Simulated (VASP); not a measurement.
# LaSb (Fm-3m) in VASP: single point with PBEsol

Aim: the single point of LaSb with PBEsol.

Program: VASP 6.6.1. These are calculated values, not measurements. Logs are shortened: lines on timing, memory, paths and dates and some standing lists are left out, and cuts for length are marked.

### Step 1. The cell of the first run

The structure is cubic, space group Fm-3m (No. 225). Conventional cell: a = 6.490 Å, b = 6.490 Å, c = 6.490 Å, α = 90.00°, β = 90.00°, γ = 90.00°. La (site symmetry m-3m) has 6 Sb at 3.25 Å within 4.3 Å. Within 4.3 Å of Sb (site symmetry m-3m) lie 6 La at 3.25 Å.

### Step 2. Single point, PBEsol

INCAR reads:

```
SYSTEM = LaSb
PREC = Accurate
ENCUT = 500
EDIFF = 1E-6
ISMEAR = -1
SIGMA = 0.1
LREAL = .False.
LASPH = .True.
NELM = 200
ALGO = Normal
ISIF = 2
LWAVE = .False.
LCHARG = .False.
GGA = PS
NBANDS = 15
GGA_COMPAT = .False.
LMAXMIX = 6
```

KPOINTS reads:

```
regular mesh
0
Gamma
  9 9 9
  0 0 0
```

POSCAR reads:

```
LaSb
1.0
    0.0000000000      3.2450000000      3.2450000000
    3.2450000000      0.0000000000      3.2450000000
    3.2450000000      3.2450000000      0.0000000000
La Sb
1 1
Direct
    0.0000000000      0.0000000000      0.0000000000
    0.5000000000      0.5000000000      0.5000000000
```

Potentials or basis: VASP PAW PBE potentials, release 64 (La, Sb).

Started as:

```
$ cat potpaw_PBE.64/La/POTCAR potpaw_PBE.64/Sb/POTCAR > POTCAR
$ mpirun -np 1 vasp_std > vasp.out
```

OUTCAR:

```text
SYSTEM = LaSb
   PREC = Accurate
   ENCUT = 500
   EDIFF = 1E-6
   ISMEAR = -1
   LREAL = .False.
   LASPH = .True.
   NELM = 200
   ISIF = 2
   GGA = PS

 ion  position               nearest neighbor table
   1  0.000  0.000  0.000-   2 3.25   2 3.25   2 3.25   2 3.25   2 3.25   2 3.25
   2  0.500  0.500  0.500-   1 3.25   1 3.25   1 3.25   1 3.25   1 3.25   1 3.25

  LATTYP: Found a face centered cubic cell.
 ALAT       =     6.4900000000

  Lattice vectors:

 A1 = (   0.0000000000,   3.2450000000,   3.2450000000)
 A2 = (   3.2450000000,   0.0000000000,   3.2450000000)
 A3 = (   3.2450000000,   3.2450000000,   0.0000000000)

Analysis of symmetry for initial positions (statically):
=====================================================================
 Subroutine PRICEL returns:
 Original cell was already a primitive cell.

 Routine SETGRP: Setting up the symmetry group for a
 face centered cubic supercell.

 Subroutine GETGRP returns: Found 48 space group operations
 (whereof 48 operations were pure point group operations)
 out of a pool of 48 trial point group operations.

The static configuration has the point symmetry O_h .

Analysis of symmetry for dynamics (positions and initial velocities):
=====================================================================
 Subroutine PRICEL returns:
 Original cell was already a primitive cell.

 Routine SETGRP: Setting up the symmetry group for a
 face centered cubic supercell.

 Subroutine GETGRP returns: Found 48 space group operations
 (whereof 48 operations were pure point group operations)
 out of a pool of 48 trial point group operations.

The dynamic configuration has the point symmetry O_h .

 Subroutine INISYM returns: Found 48 space group operations
 (whereof 48 operations are pure point group operations),
 and found     1 'primitive' translations

----------------------------------------------------------------------------------------

                                     Primitive cell

  volume of cell :      68.3399

  direct lattice vectors                    reciprocal lattice vectors
     0.000000000  3.245000000  3.245000000    -0.154083205  0.154083205  0.154083205
     3.245000000  0.000000000  3.245000000     0.154083205 -0.154083205  0.154083205
     3.245000000  3.245000000  0.000000000     0.154083205  0.154083205 -0.154083205

  length of vectors
[... 91 lines left out ...]
   TEBEG  =    0.0;   TEEND  =   0.0 temperature during run
   PSTRESS=    0.0 pullay stress
   NELECT =      16.0000    total number of electrons
   NUPDOWN=      -1.0000    fix difference up-down
   EMIN   =  10.00;   EMAX   =-10.00  energy-range for DOS
   EFERMI =   0.00;   METHOD = LEGACY
   ISMEAR =    -1;   SIGMA  =   0.10  broadening in eV -4-tet -1-fermi 0-gaus
   EFERMI_NEDOS =   21; number of points for ismear=-14 and -15
   IALGO  =     38    algorithm
   IMIX   =      4    mixing-type and parameters
     AMIX     =   0.40;   BMIX     =  1.00
     AMIX_MAG =   1.60;   BMIX_MAG =  1.00
  volume/ion in A,a.u.               =      34.17       230.59
  Fermi-wavevector in a.u.,A,eV,Ry     =   1.008998  1.906729 13.851767  1.018076
  Thomas-Fermi vector in A             =   2.141899
   LORBIT       =      0    0 simple, 1 ext, 2 COOP (PROOUT), +10 PAW based schemes
   GGA     = PS    functional components
   LHFCALC =     F    Hartree Fock is set to
   AEXX    =    0.0000 exact exchange contribution
   IVDW    =     0    specifies the selected vdW correction
   LEPSILON=     F    determine dielectric tensor
   LRPA    =     F    only Hartree local field effects (RPA)
 non-spin polarized calculation
  energy-cutoff  :      500.00
  volume of cell :       68.34
 maximum number of plane-waves:      1807
 NGX is ok and might be reduce to    36
   NGX = 17   NGY = 17   NGZ = 17

 number of electron      15.9999999 magnetization

 Free energy of the ion-electron system (eV)
  ---------------------------------------------------
  ext. energy  EPLUGINS =         0.00000000
  ---------------------------------------------------
  free energy    TOTEN  =       -12.41266075 eV

  energy without entropy =      -12.40137706  energy(sigma->0) =      -12.40701890

 E-fermi :   6.5837     XC(G=0):  -9.5330

 val. band max:        6.5363916555   @ k =   0.3333   0.3333   0.0000
 cond. band min:       6.7980635105   @ k =   0.0000   0.0000   0.0000
 fundamental gap:      0.2616718550
 Fermi energy:         6.5836751605

 k-point     1 :       0.0000    0.0000    0.0000
  band No.  band energies     occupation
      1     -25.9223      2.00000
      2      -9.5394      2.00000
      3      -9.5394      2.00000
      4      -9.5394      2.00000
      5      -2.3837      2.00000
      6       6.7981      0.20981
      7       6.7981      0.20981
      8       6.7981      0.20981
      9       7.8139      0.00001
     10       7.8139      0.00001
     11       7.8139      0.00001
     12       8.5359      0.00000
     13       8.5359      0.00000
     14       8.5936      0.00000
[... 401 lines left out ...]
      2      -9.7838      2.00000
      3      -9.6362      2.00000
      4      -9.6362      2.00000
      5      -1.7909      2.00000
      6       4.9351      2.00000
      7       6.2863      1.90278
      8       6.2863      1.90278
      9       6.2984      1.89097
     10       8.7757      0.00000
     11       8.8089      0.00000
     12       8.8531      0.00000
     13       8.8531      0.00000
     14       8.9504      0.00000
     15       9.3300      0.00000

 [... further k-points ...]

------------------------ aborting loop because EDIFF is reached ----------------------------------------

  FORCE on cell =-STRESS in cart. coord.  units (eV):
  Direction    XX          YY          ZZ          XY          YZ          ZX
  --------------------------------------------------------------------------------------
  -------------------------------------------------------------------------------------
  Total       -0.4215988     -0.4215988     -0.4215988      0.0000000     -0.0000000      0.0000000
  in kB       -9.8840699     -9.8840699     -9.8840699      0.0000000     -0.0000000      0.0000000
  external PRESSURE =      -9.8840699 kB  Pullay stress =       0.0000000 kB

 VOLUME and BASIS-vectors are now :
 -----------------------------------------------------------------------------
  energy-cutoff  :      500.00
  volume of cell :       68.34
      direct lattice vectors                 reciprocal lattice vectors
     0.000000000  3.245000000  3.245000000    -0.154083205  0.154083205  0.154083205
     3.245000000  0.000000000  3.245000000     0.154083205 -0.154083205  0.154083205
     3.245000000  3.245000000  0.000000000     0.154083205  0.154083205 -0.154083205

 POSITION                                       TOTAL-FORCE (eV/Angst)
 -----------------------------------------------------------------------------------
      0.00000      0.00000      0.00000        -0.000000      0.000000     -0.000000
      3.24500      3.24500      3.24500         0.000000     -0.000000      0.000000
 -----------------------------------------------------------------------------------
    total drift:                                0.000000      0.000000      0.000000

  FREE ENERGIE OF THE ION-ELECTRON SYSTEM (eV)
  ---------------------------------------------------
  free  energy   TOTEN  =       -12.4126607455 eV

  energy  without entropy=      -12.4013770557  energy(sigma->0) =      -12.40701890
```

OSZICAR:

```text
N       E                     dE             d eps       ncg     rms          rms(c)
DAV:   1     0.130672365940E+03    0.13067E+03   -0.53151E+03  1050   0.121E+03
DAV:   2     0.735171224169E+00   -0.12994E+03   -0.11969E+03  1389   0.185E+02
DAV:   3    -0.117064736917E+02   -0.12442E+02   -0.12178E+02  1529   0.954E+01
DAV:   4    -0.124800331943E+02   -0.77356E+00   -0.77165E+00  1915   0.188E+01
DAV:   5    -0.124995033576E+02   -0.19470E-01   -0.19464E-01  1335   0.284E+00    0.338E+00
DAV:   6    -0.124238248898E+02    0.75678E-01   -0.15524E-01  1571   0.191E+00    0.214E+00
DAV:   7    -0.124101721195E+02    0.13653E-01   -0.72271E-02  1775   0.155E+00    0.674E-01
DAV:   8    -0.124119166057E+02   -0.17445E-02   -0.15508E-02  1740   0.100E+00    0.138E-01
DAV:   9    -0.124122290504E+02   -0.31244E-03   -0.25084E-03  1983   0.408E-01    0.909E-02
DAV:  10    -0.124125376524E+02   -0.30860E-03   -0.87546E-04  1557   0.209E-01    0.387E-02
DAV:  11    -0.124126045775E+02   -0.66925E-04   -0.37289E-04  2012   0.140E-01    0.357E-02
DAV:  12    -0.124126402378E+02   -0.35660E-04   -0.76778E-05  1482   0.554E-02    0.225E-02
DAV:  13    -0.124126590124E+02   -0.18775E-04   -0.98406E-05  1662   0.603E-02    0.990E-03
DAV:  14    -0.124126607404E+02   -0.17280E-05   -0.17641E-05  1856   0.255E-02    0.254E-03
DAV:  15    -0.124126607455E+02   -0.51600E-08   -0.57135E-07   689   0.542E-03
   1 F= -.12412661E+02 E0= -.12407019E+02  d E =-.112837E-01
```

stdout:

```text
POSCAR found type information on POSCAR LaSb
 POSCAR found :  2 types and       2 ions
 scaLAPACK will be used
 -----------------------------------------------------------------------------
|                                                                             |
|                                                                             |
|     You enforced a specific xc type in the INCAR file but a different       |
|     I HOPE YOU KNOW WHAT YOU ARE DOING!                                     |
|                                                                             |
 -----------------------------------------------------------------------------

 LDA part: xc-table for (Slater+PW92), standard interpolation
 POSCAR, INCAR and KPOINTS ok, starting setup
 FFT: planning ... GRIDC
 FFT: planning ... GRID_SOFT
 FFT: planning ... GRID
 WAVECAR not read
 entering main loop
```

Run time: 47 s. Hardware: 1 thread of Intel Xeon (Emerald Rapids), shared host; peak memory 0.24 GiB.

What came out:

```yaml
Free_energy: -12.4127 eV
Pressure: -1.0 GPa
Band_gap_on_the_k_mesh: zero (bands 8 and 9 overlap by 0.50 eV)
```

Caveat: semilocal functionals underestimate gaps, and a narrow one can read as zero; the PAW data sets were made with another functional, which shifts forces and pressure a little; spin-orbit coupling is left out, which moves the levels of the heavy elements.

The gap in the log of VASP goes by the Fermi energy; the results here count the filled bands.